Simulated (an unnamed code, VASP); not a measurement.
## Cross-check of ZnIn2Ga2O7 (glassy ZnIn2Ga2O7) between VASP and the unnamed code

Aim: how closely do two programs agree when they are given the same cell, functional and k mesh? Of the first pair: The structure shown is the start of the unnamed-code relaxation below; VASP solves that cell, so the two are compared at the walk's first step.

Main program and level: unnamed code; plane waves, with VASP 6.6.1 beside it; LDA.

## 1. Starting point

The cell holds 108 atoms: 18 Ga, 18 In, 63 O and 9 Zn. Its edges and angles: a = 10.883 Å, b = 10.883 Å, c = 10.883 Å, α = 90.0°, β = 90.0°, γ = 90.0°. As first built, before any earlier steps moved the atoms or strained the cell (in the runner's words): 108 atoms (18 Fe, 18 Sc, 63 O, 9 Zn) placed at random at 4.03 g/cm^3, melted at 4500 K for 20 ps at fixed volume with the Morse and Coulomb pair potential with partial charges (Pedone, Malavasi, Menziani, Cormack and Segre, J. Phys. Chem. B 110, 11780 (2006)). Quenched from 4500 K to 300 K at 10 K/ps and fixed volume, held 20 ps at zero pressure. Then Fe was replaced by Ga, Sc was replaced by In (the potential has no terms for the new elements, so the cell is a start for a DFT relaxation).

## 2. The unnamed code: relaxation, LDA

The unnamed code runs on its default PAW (the set named soft_2) files.

The two programs are compared at the cell with which this relaxation starts, whose forces are those of its first step.

Contents of input.yaml:

```yaml
crystal:
  lattice:
    - [10.88286, 0.0, 0.0]
    - [0.0, 10.88286, 0.0]
    - [0.0, 0.0, 10.88286]
  atoms:
    - { symbol: Ga, position: [0.13108, 0.13135, 0.86164] }
    - { symbol: Ga, position: [0.05982, 0.77508, 0.40518] }
    - { symbol: Ga, position: [0.09755, 0.9766, 0.60206] }
    - { symbol: Ga, position: [0.42246, 0.18357, 0.32038] }
    - { symbol: Ga, position: [0.46772, 0.46117, 0.56345] }
    - { symbol: Ga, position: [0.26273, 0.74977, 0.59675] }
    - { symbol: Ga, position: [0.2072, 0.50792, 0.43034] }
    - { symbol: Ga, position: [0.32019, 0.24024, 0.57501] }
    - { symbol: Ga, position: [0.45682, 0.45722, 0.28002] }
    - { symbol: Ga, position: [0.73199, 0.60577, 0.75876] }
    - { symbol: Ga, position: [0.4052, 0.706, 0.38957] }
    - { symbol: Ga, position: [0.59827, 0.69729, 0.55718] }
    - { symbol: Ga, position: [0.91449, 0.08257, 0.44849] }
    - { symbol: Ga, position: [0.96931, 0.8381, 0.80268] }
    - { symbol: Ga, position: [0.44968, 0.9576, 0.58068] }
    - { symbol: Ga, position: [0.6032, 0.96878, 0.34678] }
    - { symbol: Ga, position: [0.6224, 0.16825, 0.55571] }
    - { symbol: Ga, position: [0.78142, 0.8781, 0.52988] }
    - { symbol: In, position: [0.44805, 0.69078, 0.83629] }
    - { symbol: In, position: [0.6867, 0.59045, 0.31985] }
    - { symbol: In, position: [0.05796, 0.88739, 0.09629] }
    - { symbol: In, position: [0.4603, 0.90817, 0.1097] }
    - { symbol: In, position: [0.65752, 0.8792, 0.81141] }
    - { symbol: In, position: [0.18605, 0.37657, 0.13394] }
    - { symbol: In, position: [0.7353, 0.00931, 0.0493] }
    - { symbol: In, position: [0.24886, 0.96087, 0.36539] }
    - { symbol: In, position: [0.94132, 0.41482, 0.86518] }
    - { symbol: In, position: [0.79477, 0.3864, 0.52273] }
    - { symbol: In, position: [0.97283, 0.19653, 0.12497] }
    - { symbol: In, position: [0.84752, 0.10997, 0.72988] }
[... 72 atom lines left out ...]
    - { symbol: Zn, position: [0.41841, 0.24349, 0.05558] }
    - { symbol: Zn, position: [0.74389, 0.24121, 0.26834] }
    - { symbol: Zn, position: [0.2405, 0.87339, 0.88646] }
    - { symbol: Zn, position: [0.23884, 0.08839, 0.09583] }
    - { symbol: Zn, position: [0.02445, 0.57719, 0.20238] }
    - { symbol: Zn, position: [0.66133, 0.62292, 0.05414] }
kpoints:
  mp_grid: { grid: [1, 1, 1] }
hamiltonian:
  xc: lda
scf:
  occupations: { method: gaussian, width: 0.025 }
output:
  forces: true
relax:
  f_tol: 0.03
  max_steps: 193
```

On the command line:

```bash
$ dft run input.yaml --threads 4 --pin off --max-ram 8192MiB --backend cpu --events-out ev --progress --plain --runs-dir out
```

Numbers of over 12 decimals in the logs are rounded to 6 here.

Output:

```text
Engine: dft, aarch64-unknown-linux-gnu
Pseudopotentials: kind: paw
Pseudopotential: Ga, paw, valence charge 13, recommended cutoff 420 eV (normal), Ga.paw
Pseudopotential: In, paw, valence charge 13, recommended cutoff 420 eV (normal), In.paw
Pseudopotential: O, paw, valence charge 6, recommended cutoff 420 eV (normal), O.paw
Pseudopotential: Zn, paw, valence charge 12, recommended cutoff 420 eV (normal), Zn.paw
Functional definition: SPW92
  exchange = slater_x
  correlation = pw_c
Crystal: 108 atoms, lattice volume = 1288.929 Å³
Basis set: ecut = 420 eV, 25269 PW (Γ)
Bands: 585, of which v1, the nominal top of the filled ones, is band 477 counted from 1 (476 counted from 0)
Symmetry: 1 space group operations
Space group: P1 (ITA 1), of the structure as read, at distance tolerance 1.1e-4 Å
k-points: 1
Non-local potential: Ga, projectors of the file, l = 0: 2, l = 1: 2, l = 2: 3, l = 3: 1
Non-local potential: In, projectors of the file, l = 0: 2, l = 1: 2, l = 2: 2, l = 3: 2
Non-local potential: O, projectors of the file, l = 0: 2, l = 1: 2, l = 2: 1
Non-local potential: Zn, projectors of the file, l = 0: 2, l = 1: 2, l = 2: 3, l = 3: 1
PAW form: soft (Blöchl's): semilocal exchange-correlation on the pseudo side does not see the compensation charge
PAW frozen core: Ga, regenerated for the run's functional, and the local potential with it (the file was generated under x = pbe(κ = 0.804, μ = 0.219515), c = pbe(β = 0.066725))
PAW frozen core: In, regenerated for the run's functional, and the local potential with it (the file was generated under x = pbe(κ = 0.804, μ = 0.219515), c = pbe(β = 0.066725))
PAW frozen core: O, regenerated for the run's functional, and the local potential with it (the file was generated under x = pbe(κ = 0.804, μ = 0.219515), c = pbe(β = 0.066725))
PAW frozen core: Zn, regenerated for the run's functional, and the local potential with it (the file was generated under x = pbe(κ = 0.804, μ = 0.219515), c = pbe(β = 0.066725))
PAW one-centre angular grid: Ga, 590 points (default); XC on 64 Gauss nodes
PAW one-centre angular grid: In, 590 points (default); XC on 64 Gauss nodes
PAW one-centre angular grid: O, 110 points (default); XC on 64 Gauss nodes
PAW one-centre angular grid: Zn, 590 points (default); XC on 64 Gauss nodes
Initial density: superposition of atomic densities (neutral atoms: chi_scale 0, normalization atom), corrected by the library's trained network
Initial wavefunctions: pseudopotential atomic-orbital guess
Functional: x = slater, c = lda
SCF iter   1: F=—  HF=-229156.802491 eV  |F-HF|=—  |Δ(HF+E_count)|=         —  Δρ=1.88e-2  dr2=3.88e0  ethr=1.77e-3  ⟨swp⟩=6.0  Hψ=2223  notcnv=0  defer=5
preconditioner: auto → Resta (q_TF=auto, 2.595 Å⁻¹)  ε∞=5.1  [insulator: Δε(μ)=0.755 eV  Ē_g=15.699 eV  σ=0.025 eV  W_gap=1.00  n_scr=388 (ndim 8)  ℏωp=31.9 eV  f_vac=0.075  D(μ)=0.00/eV (n_scr^D=0)  ε∞_Penn≈5.1]
SCF iter   2: F=—  HF=-229155.735872 eV  |F-HF|=—  |Δ(HF+E_count)|=    1.07e0  Δρ=4.66e-3  dr2=1.38e-1  ethr=4.07e-4  ⟨swp⟩=2.0  Hψ=1098  notcnv=0  defer=101
SCF iter   3: F=—  HF=-229155.694553 eV  |F-HF|=—  |Δ(HF+E_count)|=   4.13e-2  Δρ=2.07e-3  dr2=4.34e-2  ethr=1.45e-5  ⟨swp⟩=2.0  Hψ=909  notcnv=0  defer=101
SCF iter   4: F=—  HF=-229155.683376 eV  |F-HF|=—  |Δ(HF+E_count)|=   1.12e-2  Δρ=8.91e-4  dr2=8.32e-3  ethr=4.55e-6  ⟨swp⟩=2.0  Hψ=909  notcnv=0  defer=101
SCF iter   5: F=—  HF=-229155.679314 eV  |F-HF|=—  |Δ(HF+E_count)|=   4.06e-3  Δρ=2.68e-4  dr2=1.01e-3  ethr=8.72e-7  ⟨swp⟩=2.0  Hψ=939  notcnv=0  defer=101
SCF iter   6: F=—  HF=-229155.679205 eV  |F-HF|=—  |Δ(HF+E_count)|=   1.08e-4  Δρ=1.23e-4  dr2=2.23e-4  ethr=1.06e-7  ⟨swp⟩=2.0  Hψ=902  notcnv=0  defer=101
SCF iter   7: F=—  HF=-229155.679180 eV  |F-HF|=—  |Δ(HF+E_count)|=   2.57e-5  Δρ=5.08e-5  dr2=4.46e-5  ethr=2.33e-8  ⟨swp⟩=2.0  Hψ=946  notcnv=0  defer=101
SCF iter   8: F=-229155.679173 eV  HF=-229155.679178 eV  |F-HF|=4.02e-6  |Δ(HF+E_count)|=   2.04e-6  Δρ=2.23e-5  dr2=6.96e-6  ethr=2.36e-9  ⟨swp⟩=4.0  Hψ=1608  notcnv=0
SCF 1 converged in 8 iterations: F = -229155.679173 eV  dr2 = 6.96e-6
  greatest PAW one-centre occupation: 0.998 electrons in one spin orbital (limit 2), on the Ga atom at site 1 (counted from 0), in its partial waves of l = 2
relax step   1: F+E_penalty+E_count = -229155.67917349 eV  Δ(F+E_penalty+E_count) = +0.000e0 eV  max|allowed force component| = 2.392e0 eV/Å  Δτ_max = 0.0000 Å  (8 SCF iters, dr2 threshold 2.25e-5 eV, accepted)
Initial density: handed on by an earlier stage of this run
Initial wavefunctions: those handed on with the density
iter 1 solved again at ethr=1.56e-4 eV; its pass at ethr=3.10e-3 eV (dr2=1.48e0 eV) is discarded
[...]
- { symbol: Ga, position: [0.061029, 0.772212, 0.408275] }
    - { symbol: Ga, position: [0.085694, 0.964988, 0.588901] }
    - { symbol: Ga, position: [0.448623, 0.159301, 0.301728] }
    - { symbol: Ga, position: [0.493357, 0.462497, 0.577877] }
    - { symbol: Ga, position: [0.260146, 0.752913, 0.597005] }
    - { symbol: Ga, position: [0.197755, 0.504113, 0.418921] }
    - { symbol: Ga, position: [0.339584, 0.268562, 0.531471] }
    - { symbol: Ga, position: [0.468713, 0.443272, 0.288636] }
    - { symbol: Ga, position: [0.732319, 0.615957, 0.764040] }
    - { symbol: Ga, position: [0.383603, 0.684706, 0.390825] }
    - { symbol: Ga, position: [0.575372, 0.710009, 0.571967] }
    - { symbol: Ga, position: [0.906559, 0.079710, 0.447571] }
    - { symbol: Ga, position: [0.953633, 0.841773, 0.820412] }
    - { symbol: Ga, position: [0.434000, 0.968519, 0.568126] }
    - { symbol: Ga, position: [0.617889, 0.964500, 0.370214] }
    - { symbol: Ga, position: [0.622193, 0.163117, 0.558192] }
    - { symbol: Ga, position: [0.778715, 0.855794, 0.531589] }
    - { symbol: In, position: [0.464426, 0.656082, 0.864718] }
    - { symbol: In, position: [0.707856, 0.587266, 0.360944] }
    - { symbol: In, position: [0.068823, 0.890823, 0.094843] }
    - { symbol: In, position: [0.455904, 0.895469, 0.122639] }
    - { symbol: In, position: [0.633441, 0.938357, 0.789976] }
    - { symbol: In, position: [0.152734, 0.390051, 0.104591] }
    - { symbol: In, position: [0.723690, 0.011049, 0.062040] }
    - { symbol: In, position: [0.248987, 0.967735, 0.358596] }
    - { symbol: In, position: [0.949964, 0.400716, 0.854110] }
    - { symbol: In, position: [0.803763, 0.380240, 0.550630] }
    - { symbol: In, position: [0.951448, 0.179563, 0.116079] }
    - { symbol: In, position: [0.862736, 0.094904, 0.728769] }
    - { symbol: In, position: [0.294328, 0.373779, 0.834039] }
    - { symbol: In, position: [0.832606, 0.823809, 0.259526] }
    - { symbol: In, position: [0.179987, 0.638337, 0.905865] }
    - { symbol: In, position: [0.959260, 0.619166, 0.597628] }
    - { symbol: In, position: [0.633699, 0.313218, 0.805209] }
    - { symbol: In, position: [0.102909, 0.245532, 0.364470] }
    - { symbol: O, position: [0.532753, 0.582591, 0.457484] }
    - { symbol: O, position: [0.376593, 0.380869, 0.664552] }
    - { symbol: O, position: [0.269009, 0.284282, 1.004083] }
    - { symbol: O, position: [0.425650, 0.744243, 0.236261] }
    - { symbol: O, position: [0.766905, 0.570980, 0.585644] }
    - { symbol: O, position: [0.048404, 0.142470, 0.536623] }
    - { symbol: O, position: [0.291265, 0.730976, 0.767790] }
    - { symbol: O, position: [0.898659, 0.684050, 0.772769] }
    - { symbol: O, position: [0.122635, 0.474589, 0.833408] }
    - { symbol: O, position: [0.622579, 0.339849, 0.614805] }
    - { symbol: O, position: [0.087021, 0.776439, 0.600971] }
    - { symbol: O, position: [0.890493, 0.953779, 0.131434] }
    - { symbol: O, position: [0.550300, 0.587996, 0.701925] }
    - { symbol: O, position: [0.655297, 0.779416, 0.428716] }
    - { symbol: O, position: [0.469218, 0.301206, 0.204677] }
    - { symbol: O, position: [0.675255, 0.132366, 0.755964] }
    - { symbol: O, position: [0.155271, 0.587554, 0.093764] }
    - { symbol: O, position: [0.821350, 0.946282, 0.857943] }
    - { symbol: O, position: [0.758427, 0.189936, 0.112700] }
    - { symbol: O, position: [0.280530, 0.044122, 0.904757] }
    - { symbol: O, position: [0.764586, 0.446481, 0.826646] }
    - { symbol: O, position: [0.217668, 0.212315, 0.743543] }
    - { symbol: O, position: [0.056524, 0.975511, 0.758942] }
    - { symbol: O, position: [0.428174, 0.085229, 0.144494] }
[...]
- { symbol: O, position: [0.610951, 0.154056, 0.372428] }
    - { symbol: O, position: [0.650452, 0.653775, 0.920454] }
    - { symbol: O, position: [0.964695, 0.422246, 0.644877] }
    - { symbol: O, position: [0.021658, 0.763337, 0.236599] }
    - { symbol: O, position: [0.811572, 0.639611, 0.201508] }
    - { symbol: O, position: [0.065401, 0.789025, 0.935592] }
    - { symbol: O, position: [0.058332, 0.067966, 0.000349061] }
    - { symbol: O, position: [0.373788, 0.774768, 0.992406] }
    - { symbol: Zn, position: [0.309529, 0.653925, 0.143999] }
    - { symbol: Zn, position: [0.083337, 0.285365, 0.643177] }
    - { symbol: Zn, position: [0.390690, 0.124992, 0.780378] }
    - { symbol: Zn, position: [0.442929, 0.241173, 0.046677] }
    - { symbol: Zn, position: [0.740270, 0.252549, 0.282745] }
    - { symbol: Zn, position: [0.319608, 0.884700, 0.854901] }
    - { symbol: Zn, position: [0.244017, 0.103128, 0.081172] }
    - { symbol: Zn, position: [0.00764009, 0.584064, 0.230885] }
    - { symbol: Zn, position: [0.677587, 0.604587, 0.083167] }
```

Run time: 7.5 min. Hardware: 4 threads of Arm Neoverse V2, shared host; peak memory 2.1 GiB.

## 3. VASP: single point, LDA, start cell, pair 1

The same cell, functional (in two slightly different forms), mesh and smearing now go to VASP, with its own data sets.

Lines of VASP's logs that name or quote its potential files are left out.

Contents of INCAR:

```
SYSTEM = ZnIn2Ga2O7
PREC = Accurate
ENCUT = 520
EDIFF = 1E-06
NELM = 120
ISMEAR = 0
SIGMA = 0.025
LREAL = Auto
ALGO = Normal
GGA = PW92
NBANDS = 560
LORBIT = 11
LWAVE = .FALSE.
LCHARG = .FALSE.
ISIF = 2
LASPH = .TRUE.
GGA_COMPAT = .FALSE.
EFERMI = MIDGAP
NCORE = 2
```

Contents of POSCAR:

```
ZnIn2Ga2O7
1.0
   10.8828600000      0.0000000000      0.0000000000
    0.0000000000     10.8828600000      0.0000000000
    0.0000000000      0.0000000000     10.8828600000
Ga In O Zn
18 18 63 9
Direct
    0.1310776763      0.1313533391      0.8616393117
    0.0598188344      0.7750811827      0.4051784182
    0.0975478872      0.9765999011      0.6020568123
    0.4224624777      0.1835730681      0.3203845313
    0.4677171258      0.4611655392      0.5634456384
    0.2627342445      0.7497661460      0.5967457084
    0.2071973727      0.5079179554      0.4303372459
    0.3201915673      0.2402401575      0.5750142885
    0.4568192552      0.4572235607      0.2800183040
    0.7319858934      0.6057690717      0.7587619431
    0.4051967957      0.7060000772      0.3895667132
    0.5982710427      0.6972891317      0.5571789033
    0.9144930652      0.0825702067      0.4484942377
    0.9693132136      0.8380977059      0.8026842209
    0.4496795879      0.9575975433      0.5806837541
    0.6031962186      0.9687802655      0.3467838417
    0.6224007292      0.1682462147      0.5557087016
    0.7814214278      0.8780963828      0.5298790943
    0.4480531772      0.6907834889      0.8362875200
    0.6867036790      0.5904514071      0.3198515831
    0.0579627047      0.8873862202      0.0962890270
    0.4603017957      0.9081711976      0.1096954293
    0.6575201739      0.8791990341      0.8114135439
    0.1860540336      0.3765738050      0.1339353810
    0.7353030362      0.0093082149      0.0492977030
    0.2488592153      0.9608687422      0.3653910829
    0.9413242475      0.4148174285      0.8651769847
    0.7947726976      0.3863965906      0.5227302382
    0.9728325091      0.1965292212      0.1249671502
    0.8475161860      0.1099710922      0.7298816671
[... 72 atom lines left out ...]
    0.4184102341      0.2434929789      0.0555828155
    0.7438945277      0.2412141661      0.2683393887
    0.2404974428      0.8733917371      0.8864581553
    0.2388434658      0.0883866925      0.0958295889
    0.0244512931      0.5771920249      0.2023824620
    0.6613335098      0.6229244886      0.0541401801
```

Contents of KPOINTS:

```
Automatic mesh
0
Gamma
1 1 1
0 0 0
```

PAW data sets: Ga_d, In_d, O and Zn (LDA family, release 64).

On the command line:

```bash
$ mpirun -np 8 vasp_gam
```

Output:

```text
[banner, memory and clock lines left out]
running    8 mpi-ranks, on    1 nodes
[...]
|                                                                             |
|               ----> ADVICE to this user running VASP <----                  |
|                                                                             |
|     You enforced a specific xc type in the INCAR file but a different       |
|     [... a line on the potential file left out ...]
|     I HOPE YOU KNOW WHAT YOU ARE DOING!                                     |
|                                                                             |

 LDA part: xc-table for (Slater(with rela. corr.)+PW92), standard interpolation
 POSCAR, INCAR and KPOINTS ok, starting setup
[...]
entering main loop
       N       E                     dE             d eps       ncg     rms          rms(c)
DAV:   1     0.251860233039E+05    0.25186E+05   -0.36777E+05  1120   0.318E+03
DAV:   2     0.635639810095E+04   -0.18830E+05   -0.17827E+05  1120   0.969E+02
DAV:   3     0.406883717001E+03   -0.59495E+04   -0.56181E+04  1320   0.401E+02
DAV:   4    -0.655176755582E+03   -0.10621E+04   -0.10262E+04  1296   0.176E+02
[...]
DAV:  21    -0.663701111829E+03   -0.24348E-05   -0.61275E-05  1328   0.319E-02    0.141E-02
DAV:  22    -0.663701110636E+03    0.11938E-05   -0.71211E-06  1096   0.265E-02    0.797E-03
DAV:  23    -0.663701110290E+03    0.34615E-06   -0.20338E-06   776   0.165E-02
   1 F= -.66370111E+03 E0= -.66370111E+03  d E =-.136491-138
```

OUTCAR, selected parts (step 3):

```text
  Total       -1.5822659    -22.4913438    -10.6291114     16.9291225      8.4558906     -8.3778457
  in kB       -1.9668033    -27.9574051    -13.2122996     21.0433996     10.5109220    -10.4139098
  external PRESSURE =     -14.3788360 kB  Pullay stress =       0.0000000 kB

 POSITION                                       TOTAL-FORCE (eV/Angst)
 -----------------------------------------------------------------------------------
      1.42650      1.42950      9.37710        -0.455562     -0.952878      0.449634
      0.65100      8.43510      4.40950        -0.306661     -0.007551      0.774784
      1.06160     10.62820      6.55210        -0.640633     -0.027907     -0.322587
      4.59760      1.99780      3.48670         0.768605      0.258933      0.520133
      5.09010      5.01880      6.13190         0.149876      0.210597     -0.124397
[...]
9.03730     10.34760      9.20280         0.648645     -0.832209      0.714478
      8.46640      1.95350      1.19780         0.753310      0.396553     -0.268803
      3.25440      0.33150     10.15640        -0.217098      0.304926     -0.714346
      8.23090      4.80500      9.19710        -1.126680      1.561260     -0.548556
      2.34120      2.31280      7.97020        -0.381317     -0.336714     -0.415176
      0.91320     10.64840      8.43840        -0.020895      0.040063      0.327034
      4.74250      1.00380      1.83180        -1.056757      0.972491     -0.667309
      5.19730      9.71860      8.24640        -0.867731      1.053438     -1.186307
[...]
-----------------------------------------------------------------------------------
    total drift:                               -0.035838      0.020884      0.017223

  FREE ENERGIE OF THE ION-ELECTRON SYSTEM (eV)
  ---------------------------------------------------
  free  energy   TOTEN  =      -663.7011102895 eV

  energy  without entropy=     -663.7011102895  energy(sigma->0) =     -663.70111029

[... 3 further parts left out ...]
[key lines of the parts left out:]
E-fermi :   4.4174
```

The run ends at a pressure of -1.44 GPa, with forces up to 2.7 eV/Å.

## 4. Side by side

Known differences besides the potentials themselves: the cutoff is 420 eV in the unnamed code and 520 eV in VASP (PREC = Accurate, projectors in real space); VASP's log shows a relativistic correction to its local exchange, the unnamed code's none. Total energies have different zeros and are not compared.

Forces on 10 of the 108 atoms, those with the largest forces and the largest differences (eV/Å; atoms numbered as in POSCAR):

| atom | unnamed code x, y, z | VASP x, y, z |
| --- | --- | --- |
| Ga9 | -0.064, -1.635, 0.046 | 0.007, -1.693, 0.068 |
| Ga16 | 1.119, 0.940, 1.056 | 1.186, 0.944, 1.078 |
| In20 | 0.045, -1.800, 0.535 | 0.056, -1.804, 0.555 |
| O40 | -0.858, -0.418, 0.232 | -0.783, -0.375, 0.205 |
| O53 | -0.515, 0.166, 1.914 | -0.529, 0.140, 1.914 |
| O57 | -1.111, 1.581, -0.565 | -1.127, 1.561, -0.549 |
| O68 | -1.283, 0.720, 0.312 | -1.377, 0.752, 0.310 |
| O75 | -0.362, -1.175, -1.952 | -0.344, -1.194, -1.915 |
| O81 | -0.130, -0.062, -1.974 | -0.128, -0.060, -2.010 |
| O93 | 0.791, -2.392, 1.045 | 0.794, -2.396, 1.040 |

The forces differ by 28 meV/Å r.m.s., which is 4.0 % of the r.m.s. force of 0.697 eV/Å (both taken over all components).

## 5. The unnamed code: relaxation, LDA

This run makes the geometry at which the two programs are then compared.

The structure compared here is the end of the unnamed-code relaxation.

This is the run of step 2 again, met here at its other cell.

(Part 1 of 2 ends here.)

[Lines on the potential files, build, host, timing and source positions are cut from VASP's logs without a mark.]

[Logs are printed without paths, hosts, clocks, repeated set-up lines and the standing remarks that a program may print on its own settings, such as how far it seeks lower states.]

[Hosts, paths, dates, database ids (printed as entryN), source tags and the programs' standing remarks are cut or masked in the printed files.]

[VASP runs that did not converge can be left out without a line of their own.]
